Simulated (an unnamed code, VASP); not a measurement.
**SnP in two plane-wave programs**

Wanted: the spread between two codes on one cell, functional and k mesh. The cell is taken from a series of runs on this material, whose earlier steps may have relaxed, scaled, displaced or heated it; both programs get it as it stands.

Program: the unnamed code. Level of theory: plane waves, with VASP 6.6.1 beside it; PBEsol with D3(BJ). Results are calculated unless marked as measured.

**1. The structure**

The structure is cubic, space group Fm-3m (No. 225). The conventional cell has a = 5.449 Å, b = 5.449 Å, c = 5.449 Å, α = 90.00°, β = 90.00°, γ = 90.00°. Sn has 6 P at 2.72 Å nearest. P has 6 Sn at 2.72 Å nearest. Farther neighbours are not listed.

Coordinates:

```cif
data_structure
_symmetry_space_group_name_H-M 'P 1'
_symmetry_Int_Tables_number 1
_cell_length_a 3.8529
_cell_length_b 3.8529
_cell_length_c 3.8529
_cell_angle_alpha 60.000
_cell_angle_beta 60.000
_cell_angle_gamma 60.000
_cell_volume 40.44
loop_
_atom_site_label
_atom_site_type_symbol
_atom_site_fract_x
_atom_site_fract_y
_atom_site_fract_z
_atom_site_occupancy
Sn1 Sn 0.50000 0.50000 0.50000 1
P2 P 0.00000 0.00000 0.00000 1
```

**2. The unnamed code: zone-centre phonons, PBEsol with D3(BJ)**

The unnamed code runs on its default PAW (the set named soft_2) files.

Second derivatives magnify differences that forces hide, and they need a tight electronic threshold.

Contents of input.yaml:

```yaml
crystal:
  lattice:
    - [0.0, 2.724397668, 2.724397668]
    - [2.724397668, 0.0, 2.724397668]
    - [2.724397668, 2.724397668, 0.0]
  atoms:
    - { symbol: Sn, position: [0.5, 0.5, 0.5] }
    - { symbol: P, position: [0.0, 0.0, 0.0] }
kpoints:
  mp_grid: { grid: [12, 12, 12] }
hamiltonian:
  xc: pbesol
  dispersion: d3bj
scf:
  occupations: { method: methfessel_paxton, width: 0.15 }
output:
  eigenvalues: true
phonons:
  method: dfpt
```

Run with:

```
dft run input.yaml --threads 4 --pin off --max-ram 7168MiB --backend cpu --events-out ev --progress --plain --runs-dir out
```

Numbers of over 12 decimals in the logs are rounded to 6 here.

The log of the run:

```text
Engine: dft, aarch64-unknown-linux-gnu
Pseudopotentials: kind: paw
Pseudopotential: Sn, paw, valence charge 14, recommended cutoff 420 eV (normal), Sn.paw
Pseudopotential: P, paw, valence charge 5, recommended cutoff 420 eV (normal), P.paw
Functional definition: PBEsol
  exchange = pbesol_x
  correlation = pbesol_c
Crystal: 2 atoms, lattice volume = 40.443 Å³
Basis set: ecut = 420 eV, 749 PW (Γ), exchange–correlation on 54×54×54 points (8 copies of the dense FFT grid, shifted against one another)
Bands: 14, of which v1, the nominal top of the filled ones, is band 10 counted from 1 (9 counted from 0)
Symmetry: 48 space group operations
k-points: 163 of 1728 (irreducible under 8 space group operations, time reversal used)
Non-local potential: Sn, projectors of the file, l = 0: 2, l = 1: 2, l = 2: 2, l = 3: 2
Non-local potential: P, projectors of the file, l = 0: 2, l = 1: 2, l = 2: 2
PAW form: soft (Blöchl's): semilocal exchange-correlation on the pseudo side does not see the compensation charge
PAW frozen core: Sn, regenerated for the run's functional, and the local potential with it (the file was generated under x = pbe(κ = 0.804, μ = 0.219515), c = pbe(β = 0.066725))
PAW frozen core: P, regenerated for the run's functional, and the local potential with it (the file was generated under x = pbe(κ = 0.804, μ = 0.219515), c = pbe(β = 0.066725))
PAW one-centre angular grid: Sn, 590 points (default); XC on 64 Gauss nodes
PAW one-centre angular grid: P, 110 points (default); XC on 64 Gauss nodes
Initial density: superposition of atomic densities (neutral atoms: chi_scale 0, normalization atom), corrected by the library's trained network
Initial wavefunctions: pseudopotential atomic-orbital guess
Functional: x = pbesol(κ = 0.804, μ = 0.123457), c = pbesol(β = 0.046)
SCF iter   1: F=—  HF=-6690.741456 eV  |F-HF|=—  |Δ(HF+E_count)|=         —  Δρ=4.41e-3  dr2=1.20e-2  ethr=1.77e-3  ⟨swp⟩=5.6  Hψ=13517  notcnv=0
preconditioner: auto → none  [insulator: Δε(μ)=0.141 eV  Ē_g=18.612 eV  σ=0.150 eV  W_gap=0.70  n_scr=14 (ndim 8)  ℏωp=25.5 eV  f_vac=0.000  D(μ)=0.28/eV (n_scr^D=0)  ε∞_Penn≈2.9]
SCF iter   2: F=—  HF=-6690.736695 eV  |F-HF|=—  |Δ(HF+E_count)|=   4.76e-3  S|Δr|=    0.00e0  Δρ=1.38e-3  dr2=5.73e-4  ethr=6.32e-5  ⟨swp⟩=2.0  Hψ=4001  notcnv=0
SCF iter   3: F=—  HF=-6690.736485 eV  |F-HF|=—  |Δ(HF+E_count)|=   2.10e-4  S|Δr|=    0.00e0  Δρ=4.34e-4  dr2=6.55e-5  ethr=3.02e-6  ⟨swp⟩=2.0  Hψ=3815  notcnv=0
SCF iter   4: F=—  HF=-6690.736490 eV  |F-HF|=—  |Δ(HF+E_count)|=   4.97e-6  S|Δr|=    0.00e0  Δρ=1.58e-4  dr2=5.53e-6  ethr=3.45e-7  ⟨swp⟩=2.0  Hψ=2589  notcnv=0
SCF iter   5: F=—  HF=-6690.736491 eV  |F-HF|=—  |Δ(HF+E_count)|=   1.32e-6  S|Δr|=    0.00e0  Δρ=2.29e-5  dr2=1.68e-7  ethr=2.91e-8  ⟨swp⟩=3.0  Hψ=3922  notcnv=0
SCF iter   6: F=—  HF=-6690.736491 eV  |F-HF|=—  |Δ(HF+E_count)|=   2.03e-7  S|Δr|=    0.00e0  Δρ=3.27e-6  dr2=3.04e-9  ethr=8.84e-10  ⟨swp⟩=2.0  Hψ=3874  notcnv=0
SCF iter   7: F=-6690.736491 eV  HF=-6690.736491 eV  |F-HF|=0.00e0  |Δ(HF+E_count)|=   1.67e-9  S|Δr|=    0.00e0  Δρ=1.32e-7  dr2=3.25e-12  ethr=1.00e-12  ⟨swp⟩=9.4  Hψ=16790  notcnv=0
SCF 1 converged in 7 iterations: F = -6690.736491 eV  dr2 = 3.25e-12
  greatest PAW one-centre occupation: 0.992 electrons in one spin orbital (limit 2), on the Sn atom at site 0 (counted from 0), in its partial waves of l = 2
DFPT response loops at Γ: preconditioner auto → Kerker (q_TF=auto, 2.406 Å⁻¹) (partly filled bands, converged f_vac=0.000); β = 1.00, the filter's whole step (`scf.mixing.beta` (0.50) is not read by the response loops under this deck's `scf.mixing.preconditioner`; to damp them name `kerker` or `kerker_dos`, under which they read `scf.mixing.beta`, and type it under 1.00, their step now; both keys bind the ground state too); Broyden in place of MSR1
SCF converged after 7 iterations
Stability not checked: this state was not tested for a lower state beside it, because cold or Methfessel-Paxton smearing, or corrected tetrahedra, fill the levels in a way that the test cannot read (fill_not_monotonic; see scf.lower_state_search)
Free energy (F): -6690.736491 eV
Harris-Foulkes:  -6690.736491 eV  (|F-HF|=0.00e0)
Internal energy: -6690.737211 eV  (E = F + TS)
E sigma→0 (E₀):  -6690.736671 eV
Entropy (-TS):   0.000720 eV (0.360 meV/atom)
Fermi energy:    11.193884 eV
--- Per-component energies (eV) ---
  E_band       = -54.815739
  E_kinetic    = 258.697892
  E_local      = -907.587412  (includes V_loc(G=0)·N_el)
  E_nonlocal   = 4.085962
  E_hartree    = 556.245947
  E_xc         = -441.063564
  E_vxc        = -158.777070  (∫ρ·V_xc dr)
  E_paw        = -4620.192777  (= ΣΔE_a)
  E_vpaw       = -363.726989  (= ΣTr[D̂ρ^β])
  E_aug_tail   = 0.000002  (compensation charges beyond the density's cutoff)
  E_ewald      = -1540.464655
  E_disp       = -0.789542  (pairwise vdW)
  E_core_change = 0.330936  (= ΣΔE_core)
  E_smearing   = 0.000720  (= −TS)
  E_closure    = 0.000000  (closes the sum)
  Σ components = -6690.736491   (vs F -6690.736491, Δ=0.00e0)
--- Band table (eV; the first three rows and the last of 163) ---
  k-point 0: bands = [... 6 lower, 9.7257, 9.7257, 9.7257, 9.7864, 16.7419, 16.7419, 16.7419, 17.3723]
  k-point 1: bands = [... 6 lower, 8.3264, 9.7320, 9.7320, 10.9930, 16.1389, 16.3951, 16.3951, 17.1231]
  k-point 2: bands = [... 6 lower, 6.8162, 9.7618, 9.7618, 11.8766, 15.2540, 15.2540, 15.4029, 17.5199]
  k-point 162: bands = [... 6 lower, 3.7857, 5.6376, 5.6376, 12.0294, 13.6422, 16.7134, 16.7134, 20.8001]
--- Phonons (Γ-DFPT): 2 representative perturbations + reference, on 163 of 1728 k-points (Σ response iterations 5) ---
  k mesh reduced under 8 symmetry operations, with k and −k counted as one. Each operation leaves every solved perturbation unchanged. A smaller set is not used because it would not reduce the number of displacements times k-points to solve
  ASR residual: 8.394e-5 → 0.000e0 eV/Å²; symmetrization residual: 2.630e-6 eV/Å²
  pairwise dispersion correction: d3bj (s6 = 1.0, s8 = 2.9491, a1 = 0.4466, a2_bohr = 6.1742), with the weights of each atom's references fixed at the reference crystal's, and the forces and stress that the weights' published response gives there kept as a pressure on the atom's counted neighbours (hamiltonian.dispersion)
  ASR residual per site (eV/Å²): 5.26e-6 8.39e-5
  Γ frequencies (cm⁻¹): 0.00 0.00 0.00 158.80 158.80 158.80
  non-analytic LO–TO correction: not included (Born effective charges unavailable; polar crystals: no LO–TO splitting at Γ)
```

Elapsed: 26 s, on 4 threads of Arm Neoverse N1, overloaded host; peak memory 0.58 GiB.

**3. VASP: zone-centre phonons, PBEsol with D3(BJ)**

The same cell, functional, mesh and smearing now go to VASP, with its own data sets.

Lines of VASP's logs that name or quote its potential files are left out.

Contents of INCAR:

```
SYSTEM = SnP
PREC = Accurate
ENCUT = 500
EDIFF = 1E-08
NELM = 120
ISMEAR = 1
SIGMA = 0.15
LREAL = .FALSE.
ALGO = Normal
GGA = PS
IVDW = 12
NBANDS = 15
LORBIT = 11
LWAVE = .FALSE.
LCHARG = .FALSE.
ISIF = 2
IBRION = 6
NFREE = 2
POTIM = 0.015
NSW = 1
LASPH = .TRUE.
GGA_COMPAT = .FALSE.
KPAR = 2
```

Contents of POSCAR:

```
SnP
1.0
    0.0000000000      2.7243976680      2.7243976680
    2.7243976680      0.0000000000      2.7243976680
    2.7243976680      2.7243976680      0.0000000000
Sn P
1 1
Direct
    0.5000000000      0.5000000000      0.5000000000
    0.0000000000      0.0000000000      0.0000000000
```

Contents of KPOINTS:

```
Automatic mesh
0
Gamma
12 12 12
0 0 0
```

Potentials, in the order of the species: Sn_d and P (PBE family, release 64).

Run with:

```
mpirun -np 2 vasp_std
```

The log of the run:

```text
[banner, memory and clock lines left out]
running    2 mpi-ranks, on    1 nodes
 distrk:  each k-point on    1 cores,    2 groups
 distr:  one band on    1 cores,    1 groups

 POSCAR found type information on POSCAR SnP
 POSCAR found :  2 types and       2 ions
|                                                                             |
|               ----> ADVICE to this user running VASP <----                  |
|                                                                             |
|     You enforced a specific xc type in the INCAR file but a different       |
|     [... a line on the potential file left out ...]
|     I HOPE YOU KNOW WHAT YOU ARE DOING!                                     |
|                                                                             |

 LDA part: xc-table for (Slater+PW92), standard interpolation
 POSCAR, INCAR and KPOINTS ok, starting setup
 FFT: planning ... GRIDC
 FFT: planning ... GRID_SOFT
 FFT: planning ... GRID
 WAVECAR not read
 entering main loop
       N       E                     dE             d eps       ncg     rms          rms(c)
DAV:   1     0.107715816735E+03    0.10772E+03   -0.92805E+03  2202   0.164E+03
DAV:   2    -0.178989345233E+01   -0.10951E+03   -0.10645E+03  2300   0.369E+02
DAV:   3    -0.101429963789E+02   -0.83531E+01   -0.82539E+01  2846   0.839E+01
DAV:   4    -0.103142616171E+02   -0.17127E+00   -0.17122E+00  2511   0.131E+01
DAV:   5    -0.103190652231E+02   -0.48036E-02   -0.48034E-02  2990   0.218E+00    0.411E+00
DAV:   6    -0.101519460424E+02    0.16712E+00   -0.31159E-01  3191   0.624E+00    0.252E+00
DAV:   7    -0.101380734998E+02    0.13873E-01   -0.72319E-02  2942   0.216E+00    0.963E-01
DAV:   8    -0.101362319248E+02    0.18416E-02   -0.69560E-03  2716   0.934E-01    0.112E-01
DAV:   9    -0.101361799259E+02    0.51999E-04   -0.50538E-04  3166   0.274E-01    0.688E-02
DAV:  10    -0.101361860712E+02   -0.61453E-05   -0.46047E-05  2672   0.503E-02    0.252E-02
DAV:  11    -0.101361865405E+02   -0.46936E-06   -0.91241E-06  3419   0.315E-02    0.640E-03
DAV:  12    -0.101361866116E+02   -0.71080E-07   -0.81510E-07  2748   0.108E-02    0.370E-03
DAV:  13    -0.101361866141E+02   -0.24497E-08   -0.46966E-08  2895   0.208E-03
   1 F= -.10925502E+02 E0= -.10925740E+02  d E =0.714002E-03
[...]
2 F= -.10925245E+02 E0= -.10925484E+02  d E =0.717333E-03
[...]
3 F= -.10925245E+02 E0= -.10925484E+02  d E =0.717337E-03
[...]
4 F= -.10925249E+02 E0= -.10925488E+02  d E =0.717331E-03
 Finite differences progress:
  Degree of freedom:   2/  2
  Displacement:        1/  2
  Total:               3/  4
 bond charge predicted
       N       E                     dE             d eps       ncg     rms          rms(c)
DAV:   1    -0.101344046716E+02    0.15283E-02   -0.33043E-01  4918   0.230E+00    0.164E-01
DAV:   2    -0.101360060451E+02   -0.16014E-02   -0.17543E-02  6222   0.821E-01    0.538E-02
DAV:   3    -0.101359376482E+02    0.68397E-04   -0.28364E-04  5856   0.110E-01    0.234E-02
DAV:   4    -0.101359336694E+02    0.39788E-05   -0.60543E-05  6218   0.420E-02    0.933E-03
DAV:   5    -0.101359329376E+02    0.73176E-06   -0.95278E-06  5653   0.184E-02    0.541E-03
DAV:   6    -0.101359329876E+02   -0.50009E-07   -0.58203E-07  6157   0.545E-03    0.272E-03
DAV:   7    -0.101359329515E+02    0.36134E-07   -0.82941E-08  6290   0.191E-03    0.331E-04
DAV:   8    -0.101359329488E+02    0.27321E-08   -0.28260E-08  5807   0.927E-04
   5 F= -.10925249E+02 E0= -.10925488E+02  d E =0.717326E-03
 Finite differences progress:
  Degree of freedom:   2/  2
  Displacement:        2/  2
  Total:               4/  4
```

Hardware: 2 MPI ranks of Intel Xeon 6975P-C (Granite Rapids), shared host.

(Part 1 of 2 ends here.)

[Lines on the potential files, build, host, timing and source positions are cut from VASP's logs without a mark.]

[Logs are printed without paths, hosts, clocks, repeated set-up lines and the standing remarks that a program may print on its own settings, such as how far it seeks lower states.]

[Hosts, paths, dates, database ids (printed as entryN), source tags and the programs' standing remarks are cut or masked in the printed files.]

[VASP runs that did not converge can be left out without a line of their own.]
